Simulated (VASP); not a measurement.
# MgRh (Pm-3m) in VASP: single point with r2SCAN

Aim: the single point of MgRh with r2SCAN.

Everything below comes from runs of VASP 6.6.1. Logs are shortened: lines on timing, memory, paths and dates and some standing lists are left out, and cuts for length are marked.

## Step 1: The cell of the first run

The structure is cubic, space group Pm-3m (No. 221). Conventional cell: a = 3.091 Å, b = 3.091 Å, c = 3.091 Å, α = 90.00°, β = 90.00°, γ = 90.00°. Within 3.5 Å of Mg (site symmetry m-3m) lie 8 Rh at 2.68 Å and 6 Mg at 3.09 Å. Within 3.5 Å of Rh (site symmetry m-3m) lie 8 Mg at 2.68 Å and 6 Rh at 3.09 Å.

## Step 2: Single point, r2SCAN

Input file POSCAR:

```
MgRh
1.0
    3.0909760814      0.0000000000      0.0000000000
    0.0000000000      3.0909760814      0.0000000000
    0.0000000000      0.0000000000      3.0909760814
Mg Rh
1 1
Direct
    0.0000000000      0.0000000000      0.0000000000
    0.5000000000      0.5000000000      0.5000000000
```

Input file INCAR.step1:

```
ALGO = Normal
EDIFF = 1E-5
ENCUT = 660
GGA = PE
GGA_COMPAT = False
ISMEAR = -1
LASPH = True
LCHARG = False
LREAL = False
LWAVE = True
NBANDS = 16
NELM = 120
PREC = Accurate
SIGMA = 0.05
```

Input file INCAR.step2:

```
ALGO = Normal
EDIFF = 1E-6
ENCUT = 660
GGA_COMPAT = False
ISIF = 2
ISMEAR = -1
ISTART = 1
LASPH = True
LCHARG = False
LMIXTAU = True
LREAL = False
LWAVE = False
METAGGA = R2SCAN
NBANDS = 16
NELM = 120
PREC = Accurate
SIGMA = 0.05
```

Input file KPOINTS:

```
k-points
0
Gamma
  10 10 10
```

Potentials or basis: VASP PAW PBE potentials, release 64 (Mg, Rh_pv).

The run is started by

```sh
$ cat potpaw_PBE.64/Mg/POTCAR potpaw_PBE.64/Rh_pv/POTCAR > POTCAR
$ cp INCAR.step1 INCAR
$ mpirun -np 1 vasp_std > vasp.out
$ cp INCAR.step2 INCAR
$ mpirun -np 1 vasp_std > vasp.out
```

OUTCAR:

```text
EDIFF = 1E-6
   ENCUT = 660
   ISIF = 2
   ISMEAR = -1
   ISTART = 1
   LASPH = True
   LREAL = False
   METAGGA = R2SCAN
   NELM = 120
   PREC = Accurate

 ion  position               nearest neighbor table
   1  0.000  0.000  0.000-   2 2.68   2 2.68   2 2.68   2 2.68   2 2.68   2 2.68   2 2.68   2 2.68

   2  0.500  0.500  0.500-   1 2.68   1 2.68   1 2.68   1 2.68   1 2.68   1 2.68   1 2.68   1 2.68

  LATTYP: Found a simple cubic cell.
 ALAT       =     3.0909760814

  Lattice vectors:

 A1 = (   3.0909760814,   0.0000000000,   0.0000000000)
 A2 = (   0.0000000000,   3.0909760814,   0.0000000000)
 A3 = (   0.0000000000,   0.0000000000,   3.0909760814)

Analysis of symmetry for initial positions (statically):
=====================================================================
 Subroutine PRICEL returns:
 Original cell was already a primitive cell.

 Routine SETGRP: Setting up the symmetry group for a
 simple cubic supercell.

 Subroutine GETGRP returns: Found 48 space group operations
 (whereof 48 operations were pure point group operations)
 out of a pool of 48 trial point group operations.

The static configuration has the point symmetry O_h .

Analysis of symmetry for dynamics (positions and initial velocities):
=====================================================================
 Subroutine PRICEL returns:
 Original cell was already a primitive cell.

 Routine SETGRP: Setting up the symmetry group for a
 simple cubic supercell.

 Subroutine GETGRP returns: Found 48 space group operations
 (whereof 48 operations were pure point group operations)
 out of a pool of 48 trial point group operations.

The dynamic configuration has the point symmetry O_h .

 Subroutine INISYM returns: Found 48 space group operations
 (whereof 48 operations are pure point group operations),
 and found     1 'primitive' translations

----------------------------------------------------------------------------------------

                                     Primitive cell

  volume of cell :      29.5316

  direct lattice vectors                    reciprocal lattice vectors
     3.090976081  0.000000000  0.000000000     0.323522400  0.000000000  0.000000000
     0.000000000  3.090976081  0.000000000     0.000000000  0.323522400  0.000000000
     0.000000000  0.000000000  3.090976081     0.000000000  0.000000000  0.323522400

  length of vectors
     3.090976081  3.090976081  3.090976081     0.323522400  0.323522400  0.323522400

  position of ions in fractional coordinates (direct lattice)
     0.000000000  0.000000000  0.000000000
     0.500000000  0.500000000  0.500000000

  ion indices of the primitive-cell ions
   primitive index   ion index
                 1           1
                 2           2

----------------------------------------------------------------------------------------

 KPOINTS: k-points

Automatic generation of k-mesh.
 Grid dimensions read from file:
 generate k-points for:   10   10   10

 Generating k-lattice:

  Cartesian coordinates                     Fractional coordinates (reciprocal lattice)
     0.032352240  0.000000000  0.000000000     0.100000000  0.000000000  0.000000000
     0.000000000  0.032352240  0.000000000     0.000000000  0.100000000  0.000000000
     0.000000000  0.000000000  0.032352240     0.000000000  0.000000000  0.100000000

  Length of vectors
     0.032352240  0.032352240  0.032352240

  Shift w.r.t. Gamma in fractional coordinates (k-lattice)
     0.000000000  0.000000000  0.000000000

 Subroutine IBZKPT returns following result:
 ===========================================

 Found     56 irreducible k-points:

 Following reciprocal coordinates:
            Coordinates               Weight
  0.000000  0.000000  0.000000      1.000000
  0.100000  0.000000  0.000000      6.000000
  0.200000  0.000000  0.000000      6.000000
  0.300000  0.000000  0.000000      6.000000
  0.400000  0.000000  0.000000      6.000000
  0.500000  0.000000  0.000000      3.000000
[... 16 lines left out ...]
  0.200000  0.100000  0.100000     24.000000
  0.300000  0.100000  0.100000     24.000000
 [... further k-points ...]
   k-points           NKPTS =     56   k-points in BZ     NKDIM =     56   number of bands    NBANDS=     16
   number of dos      NEDOS =    301   number of ions     NIONS =      2
   total plane-waves  NPLWV =  21952
   dimension x,y,z NGX =    28 NGY =   28 NGZ =   28
   dimension x,y,z NGXF=    56 NGYF=   56 NGZF=   56
   ions per type =               1   1
   NGX,Y,Z   is equivalent  to a cutoff of  15.06, 15.06, 15.06 a.u.
   NGXF,Y,Z  is equivalent  to a cutoff of  30.12, 30.12, 30.12 a.u.
 SYSTEM =  unknown system
   PREC   = accura    normal or accurate (medium, high low for compatibility)
   ISTART =      1    job   : 0-new  1-cont  2-samecut
   ICHARG =      0    charge: 1-file 2-atom 10-const
   ISPIN  =      1    spin polarized calculation?
   LNONCOLLINEAR =      F non collinear calculations
   LSORBIT =      F    spin-orbit coupling
   LASPH  =      T    aspherical Exc in radial PAW
   ENCUT  =  660.0 eV  48.51 Ry    6.96 a.u.   6.47  6.47  6.47*2*pi/ulx,y,z
   NELM   =    120;   NELMIN=  2; NELMDL=  0     # of ELM steps
   EDIFF  = 0.1E-05   stopping-criterion for ELM
   LREAL  =      F    real-space projection
   EDIFFG = 0.1E-04   stopping-criterion for IOM
   NSW    =      0    number of steps for IOM
   IBRION =     -1    ionic relax: 0-MD 1-quasi-New 2-CG
   NFREE  =      0    steps in history (QN), initial steepest desc. (CG)
   ISIF   =      2    stress and relaxation
   ISYM   =      2    0-nonsym 1-usesym 2-fastsym
   POTIM  = 0.5000    time-step for ionic-motion
   TEBEG  =    0.0;   TEEND  =   0.0 temperature during run
   PSTRESS=    0.0 pullay stress
   NELECT =      17.0000    total number of electrons
   NUPDOWN=      -1.0000    fix difference up-down
   EMIN   =  10.00;   EMAX   =-10.00  energy-range for DOS
   EFERMI =   0.00;   METHOD = LEGACY
   ISMEAR =    -1;   SIGMA  =   0.05  broadening in eV -4-tet -1-fermi 0-gaus
   EFERMI_NEDOS =   21; number of points for ismear=-14 and -15
   IALGO  =     38    algorithm
   IMIX   =      4    mixing-type and parameters
     AMIX     =   0.40;   BMIX     =  1.00
     AMIX_MAG =   1.60;   BMIX_MAG =  1.00
  volume/ion in A,a.u.               =      14.77        99.64
  Fermi-wavevector in a.u.,A,eV,Ry     =   1.361849  2.573521 25.233795  1.854632
  Thomas-Fermi vector in A             =   2.488389
   LORBIT       =      0    0 simple, 1 ext, 2 COOP (PROOUT), +10 PAW based schemes
   METAGGA = R2SCAN    functional components
   LHFCALC =     F    Hartree Fock is set to
   AEXX    =    0.0000 exact exchange contribution
   IVDW    =     0    specifies the selected vdW correction
   LEPSILON=     F    determine dielectric tensor
   LRPA    =     F    only Hartree local field effects (RPA)
 non-spin polarized calculation
  energy-cutoff  :      660.00
  volume of cell :       29.53
 maximum number of plane-waves:      1153
 NGX is ok and might be reduce to    28
   NGX = 13   NGY = 13   NGZ = 13

 number of electron      17.0000003 magnetization

 Free energy of the ion-electron system (eV)
  ---------------------------------------------------
  ext. energy  EPLUGINS =         0.00000000
  ---------------------------------------------------
  free energy    TOTEN  =       -29.25340010 eV

  energy without entropy =      -29.24521182  energy(sigma->0) =      -29.24930596

 E-fermi :   6.7054     XC(G=0): -12.6052

 val. band max:        6.6331039439   @ k =   0.4000   0.4000   0.2000
 cond. band min:       6.7199783812   @ k =   0.5000   0.3000   0.0000
 fundamental gap:      0.0868744373
 Fermi energy:         6.7053622841

 k-point     1 :       0.0000    0.0000    0.0000
  band No.  band energies     occupation
      1     -39.9259      2.00000
      2     -39.9259      2.00000
      3     -39.9259      2.00000
      4      -0.6674      2.00000
      5       3.6351      2.00000
      6       3.6351      2.00000
[... 8 lines left out ...]
     15      24.9006      0.00000
     16      26.4574      0.00000

 k-point     2 :       0.1000    0.0000    0.0000
  band No.  band energies     occupation
      1     -39.9361      2.00000
      2     -39.9251      2.00000
      3     -39.9251      2.00000
      4      -0.4805      2.00000
      5       3.6830      2.00000
      6       3.7204      2.00000
[... 8 lines left out ...]
     15      25.4845      0.00000
     16      26.4614      0.00000

 k-point     3 :       0.2000    0.0000    0.0000
  band No.  band energies     occupation
      1     -39.9627      2.00000
      2     -39.9230      2.00000
      3     -39.9230      2.00000
      4       0.0579      2.00000
      5       3.8122      2.00000
      6       3.9372      2.00000
[... 8 lines left out ...]
     15      26.3215      0.00000
     16      26.3215      0.00000

 k-point     4 :       0.3000    0.0000    0.0000
  band No.  band energies     occupation
      1     -39.9954      2.00000
      2     -39.9204      2.00000
      3     -39.9204      2.00000
      4       0.8726      2.00000
      5       3.9803      2.00000
      6       4.1587      2.00000
[... 8 lines left out ...]
     15      24.8318      0.00000
     16      24.8318      0.00000
[... 324 lines left out ...]
 k-point    22 :       0.1000    0.1000    0.1000
  band No.  band energies     occupation
      1     -39.9350      2.00000
      2     -39.9341      2.00000
      3     -39.9341      2.00000
      4      -0.1116      2.00000
      5       3.8383      2.00000
      6       3.8383      2.00000
[... 8 lines left out ...]
     15      26.3609      0.00000
     16      26.4683      0.00000

 k-point    23 :       0.2000    0.1000    0.1000
  band No.  band energies     occupation
      1     -39.9609      2.00000
      2     -39.9325      2.00000
      3     -39.9320      2.00000
      4       0.4151      2.00000
      5       3.9636      2.00000
      6       4.0656      2.00000
[... 8 lines left out ...]
     15      25.2144      0.00000
     16      25.4283      0.00000

 k-point    24 :       0.3000    0.1000    0.1000
  band No.  band energies     occupation
      1     -39.9934      2.00000
      2     -39.9298      2.00000
      3     -39.9294      2.00000
      4       1.2084      2.00000
      5       4.1326      2.00000
      6       4.2256      2.00000
[... 8 lines left out ...]
     15      23.4967      0.00000
     16      24.6092      0.00000

 [... further k-points ...]
[... 5 lines left out ...]
  --------------------------------------------------------------------------------------
  -------------------------------------------------------------------------------------
  Total       -0.0273039     -0.0273039     -0.0273039      0.0000000      0.0000000      0.0000000
  in kB       -1.4813162     -1.4813162     -1.4813162      0.0000000      0.0000000      0.0000000
  external PRESSURE =      -1.4813162 kB  Pullay stress =       0.0000000 kB

 VOLUME and BASIS-vectors are now :
 -----------------------------------------------------------------------------
  energy-cutoff  :      660.00
  volume of cell :       29.53
      direct lattice vectors                 reciprocal lattice vectors
     3.090976081  0.000000000  0.000000000     0.323522400  0.000000000  0.000000000
     0.000000000  3.090976081  0.000000000     0.000000000  0.323522400  0.000000000
     0.000000000  0.000000000  3.090976081     0.000000000  0.000000000  0.323522400

 POSITION                                       TOTAL-FORCE (eV/Angst)
 -----------------------------------------------------------------------------------
      0.00000      0.00000      0.00000         0.000000      0.000000      0.000000
      1.54549      1.54549      1.54549         0.000000      0.000000      0.000000
 -----------------------------------------------------------------------------------
    total drift:                                0.000000      0.000000      0.000000

  FREE ENERGIE OF THE ION-ELECTRON SYSTEM (eV)
  ---------------------------------------------------
  free  energy   TOTEN  =       -29.2534000997 eV

  energy  without entropy=      -29.2452118176  energy(sigma->0) =      -29.24930596
```

Wall time 2 min (1 thread of Intel Xeon 8481C, shared host); peak memory 0.19 GiB.

Results:

| Item | Value |
| --- | --- |
| Free energy | -29.2534 eV |
| Pressure | -0.1 GPa |
| Band gap on the k mesh | zero (an odd number of electrons rules out a gap without spin polarisation) |

Levels at points of the mesh, in eV from the Fermi level:
```csv
k point,band 6,band 7,band 8,band 9,band 10,band 11,band 12,band 13
"(0.00, 0.00, 0.00)",-3.07,-0.33,-0.33,-0.33,8.91,8.91,8.91,12.02
"(0.50, 0.00, 0.00)",-2.52,-1.42,-1.42,-0.18,1.84,9.67,12.45,12.45
"(0.50, 0.50, 0.00)",-1.26,-1.26,0.70,0.70,0.76,4.88,7.91,15.64
"(0.50, 0.50, 0.50)",-3.40,0.82,0.82,4.80,4.80,4.80,8.49,9.64
```

Caveat: the PAW data sets were made with another functional, which shifts forces and pressure a little.

The gap in the log of VASP goes by the Fermi energy; the results here count the filled bands.